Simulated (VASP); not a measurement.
# ZrPbO3 (Cmmm) in VASP: notebook, part 2 of 2

VASP 6.6.1.

**4. Single point, PBEsol (strain +0.0050 x Voigt [0, 0, 0, 1, 0, 0])**

File INCAR:

```
SYSTEM = ZrPbO3
PREC = Accurate ; ENCUT = 520
EDIFF = 1E-6 ; ISMEAR = 0
SIGMA = 0.05 ; LREAL = .FALSE.
LASPH = .TRUE. ; NELM = 80
ALGO = Normal ; ISIF = 2
LWAVE = .FALSE. ; LCHARG = .FALSE.
GGA = PS ; NBANDS = 30
```

File KPOINTS:

```
Automatic mesh
0
G
  8 8 8
  0 0 0
```

File POSCAR:

```
ZrPbO3
1.0
    4.1412871263      0.0000000000      0.0000000000
    0.0000000000      4.1412871263      0.0103532178
    0.0000000000      0.0103532178      4.1412871263
Zr Pb O
1 1 3
Direct
    0.0000000000      0.0000000000      0.0000000000
    0.5000000000      0.5000000000      0.5000000000
    0.5000000000      0.0000000000      0.0000000000
    0.0000000000      0.0000000000      0.5000000000
    0.0000000000      0.5000000000      0.0000000000
```

Potentials or basis: VASP PAW PBE potentials, release 64 (Zr_sv, Pb_d, O).

Command:

```console
cat potpaw_PBE.64/Zr_sv/POTCAR potpaw_PBE.64/Pb_d/POTCAR potpaw_PBE.64/O/POTCAR > POTCAR
mpirun -np 1 vasp_std > vasp.out
```

OUTCAR:

```text
SYSTEM = ZrPbO3
   PREC = Accurate
   ENCUT = 520
   EDIFF = 1E-6
   ISMEAR = 0
   LREAL = .FALSE.
   LASPH = .TRUE.
   NELM = 80
   ISIF = 2
   GGA = PS

 ion  position               nearest neighbor table
   1  0.000  0.000  0.000-   3 2.07   3 2.07   5 2.07   4 2.07   5 2.07   4 2.07   2 3.58   2 3.58
                             2 3.58   2 3.58   2 3.59   2 3.59   2 3.59   2 3.59
   2  0.500  0.500  0.500-   3 2.92   3 2.92   4 2.93   5 2.93   5 2.93   4 2.93   4 2.93   5 2.93
                             5 2.93   4 2.93   3 2.94   3 2.94   1 3.58   1 3.58   1 3.58   1 3.58
   3  0.500  0.000  0.000-   1 2.07   1 2.07   2 2.92   2 2.92   2 2.94   2 2.94
   4  0.000  0.000  0.500-   1 2.07   1 2.07   2 2.93   2 2.93   2 2.93   2 2.93
   5  0.000  0.500  0.000-   1 2.07   1 2.07   2 2.93   2 2.93   2 2.93   2 2.93

  LATTYP: Found a base centered orthorhombic cell.
 ALAT       =     5.8420227587
 B/A-ratio  =     1.0050125313
 C/A-ratio  =     0.7088789786

  Lattice vectors:

 A1 = (   0.0000000000,  -0.0103532178,  -4.1412871263)
 A2 = (   0.0000000000,   4.1412871263,   0.0103532178)
 A3 = (   4.1412871263,   0.0000000000,   0.0000000000)

Analysis of symmetry for initial positions (statically):
[... 179 lines left out ...]

 E-fermi :   5.6640     XC(G=0): -11.2801

 val. band max:        5.4041838820   @ k =   0.0000   0.5000   0.5000
 cond. band min:       7.7316537489   @ k =   0.5000   0.0000   0.0000
 fundamental gap:      2.3274698669
 Fermi energy:         5.6640050486

 k-point     1 :       0.0000    0.0000    0.0000
  band No.  band energies     occupation
      1     -41.3396      2.00000
      2     -19.5847      2.00000
      3     -19.5827      2.00000
      4     -19.5806      2.00000
      5     -11.3340      2.00000
      6     -10.9178      2.00000
[... 781 lines left out ...]
     29      14.0773      0.00000
     30      17.5511      0.00000

 [... further k-points ...]
[... 5 lines left out ...]
  --------------------------------------------------------------------------------------
  -------------------------------------------------------------------------------------
  Total        0.0923086      0.0920955      0.0920955      0.0000000     -0.1429972      0.0000000
  in kB        2.0823296      2.0775222      2.0775222      0.0000000     -3.2257815      0.0000000
  external PRESSURE =       2.0791247 kB  Pullay stress =       0.0000000 kB

 VOLUME and BASIS-vectors are now :
 -----------------------------------------------------------------------------
  energy-cutoff  :      520.00
  volume of cell :       71.02
      direct lattice vectors                 reciprocal lattice vectors
     4.141287126  0.000000000  0.000000000     0.241470820  0.000000000  0.000000000
     0.000000000  4.141287126  0.010353218     0.000000000  0.241472330 -0.000603681
     0.000000000  0.010353218  4.141287126     0.000000000 -0.000603681  0.241472330

 POSITION                                       TOTAL-FORCE (eV/Angst)
 -----------------------------------------------------------------------------------
      0.00000      0.00000      0.00000         0.000000     -0.000000      0.000000
      2.07064      2.07582      2.07582         0.000000     -0.000000      0.000000
      2.07064      0.00000      0.00000         0.000000      0.000000      0.000000
      0.00000      0.00518      2.07064         0.000000     -0.000000      0.000000
      0.00000      2.07064      0.00518         0.000000     -0.000000     -0.000000
 -----------------------------------------------------------------------------------
    total drift:                                0.000000      0.000000     -0.000000

  FREE ENERGIE OF THE ION-ELECTRON SYSTEM (eV)
  ---------------------------------------------------
  free  energy   TOTEN  =       -41.0952686972 eV

  energy  without entropy=      -41.0952686972  energy(sigma->0) =      -41.09526870
```

stdout:

```text
POSCAR found type information on POSCAR ZrPbO
 POSCAR found :  3 types and       5 ions
 scaLAPACK will be used
 -----------------------------------------------------------------------------
|                                                                             |
|                                                                             |
|     You enforced a specific xc type in the INCAR file but a different       |
|     I HOPE YOU KNOW WHAT YOU ARE DOING!                                     |
|                                                                             |
 -----------------------------------------------------------------------------

 LDA part: xc-table for (Slater+PW92), standard interpolation
 POSCAR, INCAR and KPOINTS ok, starting setup
 FFT: planning ... GRIDC
 FFT: planning ... GRID_SOFT
 FFT: planning ... GRID
 WAVECAR not read
 entering main loop
```

It took 69 s on 1 thread of Intel Xeon 6975P-C (Granite Rapids), shared host; peak memory 0.33 GiB.

What came out:

```
Free energy            : -41.0953 eV
Pressure               : 0.2 GPa
Band gap on the k mesh : 2.33 eV (least direct gap 2.35 eV)
```

Caveat: the cell differs from its parent crystal (strain +0.0050 x Voigt [0, 0, 0, 1, 0, 0]); the PAW data sets were made with another functional, which shifts forces and pressure a little; spin-orbit coupling is left out, which moves the levels of the heavy elements. A k mesh can miss the band edges.

**5. The runs side by side**

| cell | gap on the mesh (eV) | pressure (GPa) |
| --- | --- | --- |
| a = 4.141 Å, angles 88.6, 90.0, 90.0°, 5 atoms | 2.29 | 0.2 |
| a = 4.141 Å, angles 89.1, 90.0, 90.0°, 5 atoms | 2.31 | 0.2 |
| a = 4.141 Å, angles 89.7, 90.0, 90.0°, 5 atoms | 2.33 | 0.2 |

Alike in all rows: task single point; level PBEsol; potentials or basis VASP PAW PBE potentials, release 64 (Zr_sv, Pb_d, O); no spin polarisation; k mesh 8 × 8 × 8; cutoff (eV) 520; smearing gaussian 0.05 eV.

Caveats: the PAW data sets were made with another functional, which shifts forces and pressure a little; spin-orbit coupling is left out, which moves the levels of the heavy elements.

Total energies depend on the potentials used, so only differences within one code and one set of settings carry meaning.
